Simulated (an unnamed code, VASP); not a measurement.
# ZrO2 in two plane-wave programs, part 2 of 2

Wanted: the spread between two codes on one cell, functional and k mesh. The structure shown is the end of the unnamed-code relaxation below.

VASP 6.6.1 and the unnamed code.

So far. Step 3 (VASP: single point, PBEsol, pair 1): The run ends at a pressure of -1.40 GPa, with forces up to 0.035 eV/Å.

## Step 6: VASP: single point, PBEsol, pair 2

Level of this step: PBEsol; plane waves and PAW (Zr_sv, O) (VASP).

The same cell, functional, mesh and smearing now go to VASP, with its own data sets.

INCAR

```
SYSTEM = ZrO2
PREC = Accurate
ENCUT = 600
EDIFF = 1E-06
NELM = 120
ISMEAR = -1
SIGMA = 0.02
LREAL = .FALSE.
ALGO = Normal
GGA = PS
NBANDS = 30
LASPH = .TRUE.
LORBIT = 11
LWAVE = .FALSE.
LCHARG = .FALSE.
ISIF = 2
GGA_COMPAT = .FALSE.
EFERMI = MIDGAP
KPAR = 2
```

POSCAR

```
ZrO2
1.0
    3.5735861081      0.0000000000      0.0000000000
    0.0000000000      3.5735861081      0.0000000000
    0.0000000000      0.0000000000      5.3338869300
Zr O
2 4
Direct
    0.0000000000      0.0000000000      0.0000000000
    0.5000000000      0.5000000000      0.5000000000
    0.0000000000      0.5000000000      0.1925644892
    0.0000000000      0.5000000000      0.6925644892
    0.5000000000      0.0000000000      0.3074355108
    0.5000000000      0.0000000000      0.8074355108
```

KPOINTS

```
Automatic mesh
0
Gamma
8 8 5
0 0 0
```

The projector-augmented-wave data sets are Zr_sv and O (PBE family, release 64).

Launch:

```sh
$ mpirun -np 2 vasp_std
```

Numbers of over 12 decimals in the logs are rounded to 6 here.

The log of the run:

```text
[banner, memory and clock lines left out]
running    2 mpi-ranks, on    1 nodes
[...]
[... a notice as in an earlier step ...]

 LDA part: xc-table for (Slater+PW92), standard interpolation
 POSCAR, INCAR and KPOINTS ok, starting setup
[...]
entering main loop
       N       E                     dE             d eps       ncg     rms          rms(c)
DAV:   1     0.479376636537E+03    0.47938E+03   -0.30004E+04  2700   0.183E+03
DAV:   2    -0.380899221686E+02   -0.51747E+03   -0.49981E+03  3542   0.458E+02
DAV:   3    -0.694450839660E+02   -0.31355E+02   -0.31208E+02  3950   0.109E+02
DAV:   4    -0.710550499015E+02   -0.16100E+01   -0.16079E+01  3968   0.197E+01
[...]
DAV:  12    -0.599332055316E+02    0.77054E-04   -0.37149E-04  3220   0.135E-01    0.188E-02
DAV:  13    -0.599332085534E+02   -0.30217E-05   -0.37054E-05  3818   0.386E-02    0.117E-02
DAV:  14    -0.599332086729E+02   -0.11954E-06   -0.67924E-07  1974   0.540E-03
   1 F= -.59933209E+02 E0= -.59933209E+02  d E =0.000000E+00
```

From OUTCAR (step 6):

```text
  Total        0.1696033      0.1696033     -3.0962327      0.0000000      0.0000000      0.0000000
  in kB        3.9892617      3.9892617    -72.8269064      0.0000000      0.0000000      0.0000000
  external PRESSURE =     -21.6161277 kB  Pullay stress =       0.0000000 kB

 POSITION                                       TOTAL-FORCE (eV/Angst)
 -----------------------------------------------------------------------------------
      0.00000      0.00000      0.00000         0.000000      0.000000      0.000000
      1.78679      1.78679      2.66694        -0.000000     -0.000000      0.000000
      0.00000      1.78679      1.02712         0.000000      0.000000      0.035596
      0.00000      1.78679      3.69406         0.000000     -0.000000      0.035596
      1.78679      0.00000      1.63983         0.000000     -0.000000     -0.035596
      1.78679      0.00000      4.30677        -0.000000     -0.000000     -0.035596
 -----------------------------------------------------------------------------------
    total drift:                                0.000000     -0.000000      0.000000

  FREE ENERGIE OF THE ION-ELECTRON SYSTEM (eV)
  ---------------------------------------------------
  free  energy   TOTEN  =       -59.9332086729 eV

  energy  without entropy=      -59.9332086729  energy(sigma->0) =      -59.93320867

[... 1 part as in an earlier step ...]

[... 2 further parts left out ...]
[key lines of the parts left out:]
E-fermi :   8.1415
```

The run ends at a pressure of -2.16 GPa, with forces up to 0.036 eV/Å.

## Step 7: Side by side

The two programs side by side:

```
              quantity  unnamed  VASP  difference
        pressure (GPa)   -2.49  -2.16       -0.33
gap on the k mesh (eV)   4.130  4.120      +0.010
```

The largest component of a force difference here is 36 meV/Å. A gap on the mesh is an upper bound, since the band edges may lie between its points.

## Step 8: unnamed code: relaxation, PBEsol

This run makes the geometry at which the two programs are then compared. The cell compared in this pair holds 66.02 Å³, against 68.12 Å³ for the pair before.

The structure compared here is the end of the unnamed-code relaxation.

input.yaml

```yaml
crystal:
  lattice:
    - [3.5934000975, 0.0, 0.0]
    - [0.0, 3.5934000975, 0.0]
    - [0.0, 0.0, 5.12674569]
  atoms:
    - { symbol: Zr, position: [0.0, 0.0, 0.0] }
    - { symbol: Zr, position: [0.5, 0.5, 0.5] }
    - { symbol: O, position: [0.0, 0.5, 0.2012016] }
    - { symbol: O, position: [0.0, 0.5, 0.7012016] }
    - { symbol: O, position: [0.5, 0.0, 0.2987984] }
    - { symbol: O, position: [0.5, 0.0, 0.7987984] }
kpoints:
  mp_grid: { grid: [8, 8, 6] }
scf:
  occupations: { method: fermi_dirac, width: 0.02 }
hamiltonian:
  xc: pbesol
  pseudopotentials: { kind: paw, paw: { folder: soft_1 }, xc_functional: pbe }
basis:
  ecutwfc: 600
output:
  forces: true
  stress: true
relax:
  f_tol: 0.005
  max_steps: 70
  cell: { stress_tol: 0.02, p_target: 0, fix: [c, alpha, beta, gamma] }
```

Launch:

```sh
$ dft run input.yaml --threads 4 --pin off --max-ram 10240MiB --backend cpu --events-out ev --progress --plain --runs-dir out
```

The log of the run:

```text
[...]
Crystal: 6 atoms, lattice volume = 66.199 Å³
Basis set: ecut = 600 eV, 2197 PW (Γ), exchange–correlation on 60×60×90 points (8 copies of the dense FFT grid, shifted against one another)
Bands: 30, of which v1, the nominal top of the filled ones, is band 24 counted from 1 (23 counted from 0)
Symmetry: 16 space group operations
[...]
k-points: 60 of 384
[...]
cell:  # Å, volume = 66.0214 Å³
    - [3.588572, 0, 0.0]
    - [0, 3.588572, 0.0]
    - [0.0, 0.0, 5.12674569]
  atoms:
    - { symbol: Zr, position: [0, 0, 0] }
    - { symbol: Zr, position: [0.500000, 0.500000, 0.500000] }
    - { symbol: O, position: [0, 0.500000, 0.204190] }
    - { symbol: O, position: [0, 0.500000, 0.704190] }
    - { symbol: O, position: [0.500000, 0, 0.295810] }
    - { symbol: O, position: [0.500000, 0, 0.795810] }
[key lines of the parts left out:]
SCF converged after 5 iterations
Free energy (F): -10511.459402 eV
Fermi energy:    13.379091 eV
P = ⅓ Tr σ = 1.0217 GPa (10.217 kbar)
```

Together with a second run for the bands (not shown), it took 12 s on 4 threads of AMD EPYC 7B13 (Zen 3), shared host.

## Step 9: VASP: single point, PBEsol, pair 3

The same cell, functional, mesh and smearing now go to VASP, with its own data sets.

INCAR is that of step 6.

POSCAR

```
ZrO2
1.0
    3.5885716148      0.0000000000      0.0000000000
    0.0000000000      3.5885716148      0.0000000000
    0.0000000000      0.0000000000      5.1267456900
Zr O
2 4
Direct
    0.0000000000      0.0000000000      0.0000000000
    0.5000000000      0.5000000000      0.5000000000
    0.0000000000      0.5000000000      0.2041897688
    0.0000000000      0.5000000000      0.7041897688
    0.5000000000      0.0000000000      0.2958102312
    0.5000000000      0.0000000000      0.7958102312
```

KPOINTS

```
Automatic mesh
0
Gamma
8 8 6
0 0 0
```

Launch:

```sh
$ mpirun -np 2 vasp_std
```

The log of the run:

```text
[... set-up lines as in an earlier step ...]
 entering main loop
       N       E                     dE             d eps       ncg     rms          rms(c)
DAV:   1     0.481495399753E+03    0.48150E+03   -0.30128E+04  3600   0.184E+03
DAV:   2    -0.381478727462E+02   -0.51964E+03   -0.50150E+03  4640   0.463E+02
DAV:   3    -0.696165151207E+02   -0.31469E+02   -0.31310E+02  5272   0.109E+02
DAV:   4    -0.711958723824E+02   -0.15794E+01   -0.15776E+01  5294   0.197E+01
[...]
DAV:  12    -0.599758827015E+02    0.85715E-04   -0.40897E-04  4184   0.140E-01    0.182E-02
DAV:  13    -0.599758859022E+02   -0.32007E-05   -0.38682E-05  5068   0.396E-02    0.127E-02
DAV:  14    -0.599758860088E+02   -0.10664E-06   -0.64493E-07  2652   0.529E-03
   1 F= -.59975886E+02 E0= -.59975886E+02  d E =0.000000E+00
```

From OUTCAR (step 9):

```text
  Total        0.1497948      0.1497948      1.3680329      0.0000000      0.0000000      0.0000000
  in kB        3.6351494      3.6351494     33.1987786      0.0000000      0.0000000      0.0000000
  external PRESSURE =      13.4896925 kB  Pullay stress =       0.0000000 kB

 POSITION                                       TOTAL-FORCE (eV/Angst)
 -----------------------------------------------------------------------------------
      0.00000      0.00000      0.00000        -0.000000      0.000000      0.000000
      1.79429      1.79429      2.56337         0.000000     -0.000000      0.000000
      0.00000      1.79429      1.04683        -0.000000      0.000000      0.028086
      0.00000      1.79429      3.61020        -0.000000      0.000000      0.028086
      1.79429      0.00000      1.51654         0.000000      0.000000     -0.028086
      1.79429      0.00000      4.07992         0.000000     -0.000000     -0.028086
 -----------------------------------------------------------------------------------
    total drift:                                0.000000     -0.000000      0.000000

  FREE ENERGIE OF THE ION-ELECTRON SYSTEM (eV)
  ---------------------------------------------------
  free  energy   TOTEN  =       -59.9758860088 eV

  energy  without entropy=      -59.9758860088  energy(sigma->0) =      -59.97588601

[... 3 further parts left out ...]
[key lines of the parts left out:]
E-fermi :   8.4758
```

The run ends at a pressure of 1.35 GPa, with forces up to 0.028 eV/Å.

## Step 10: Side by side

Both answers:

```
              quantity  unnamed  VASP  difference
        pressure (GPa)    1.02   1.35       -0.33
gap on the k mesh (eV)   3.907  3.894      +0.013
```

The largest component of a force difference here is 28 meV/Å. A gap on the mesh is an upper bound, since the band edges may lie between its points.

## Step 11: What came out

```json
{
 "r.m.s. force difference (single point, PBEsol, pair 1)": "16 meV/Å",
 "r.m.s. force difference (single point, PBEsol, pair 2)": "17 meV/Å",
 "r.m.s. force difference (single point, PBEsol, pair 3)": "13 meV/Å"
}
```

What this shows: The r.m.s. force difference is 17 meV/Å (single point, PBEsol, pair 2), beyond the 12 meV/Å picked in this series as the mark of a large difference. What causes the difference of the single point, PBEsol, pair 1 pair stays open here. What causes the difference of the single point, PBEsol, pair 2 pair stays open here. What causes the difference of the single point, PBEsol, pair 3 pair stays open here. 3 further pairs of this series are not shown here. Such differences can come from data sets, numerical settings and the points named under the comparisons, not from the functional's error against experiment.

[Lines on the potential files, build, host, timing and source positions are cut from VASP's logs without a mark.]

[Logs are printed without paths, hosts, clocks, repeated set-up lines and the standing remarks that a program may print on its own settings, such as how far it seeks lower states.]

[Hosts, paths, dates, database ids (printed as entryN), source tags and the programs' standing remarks are cut or masked in the printed files.]

[VASP runs that did not converge can be left out without a line of their own.]
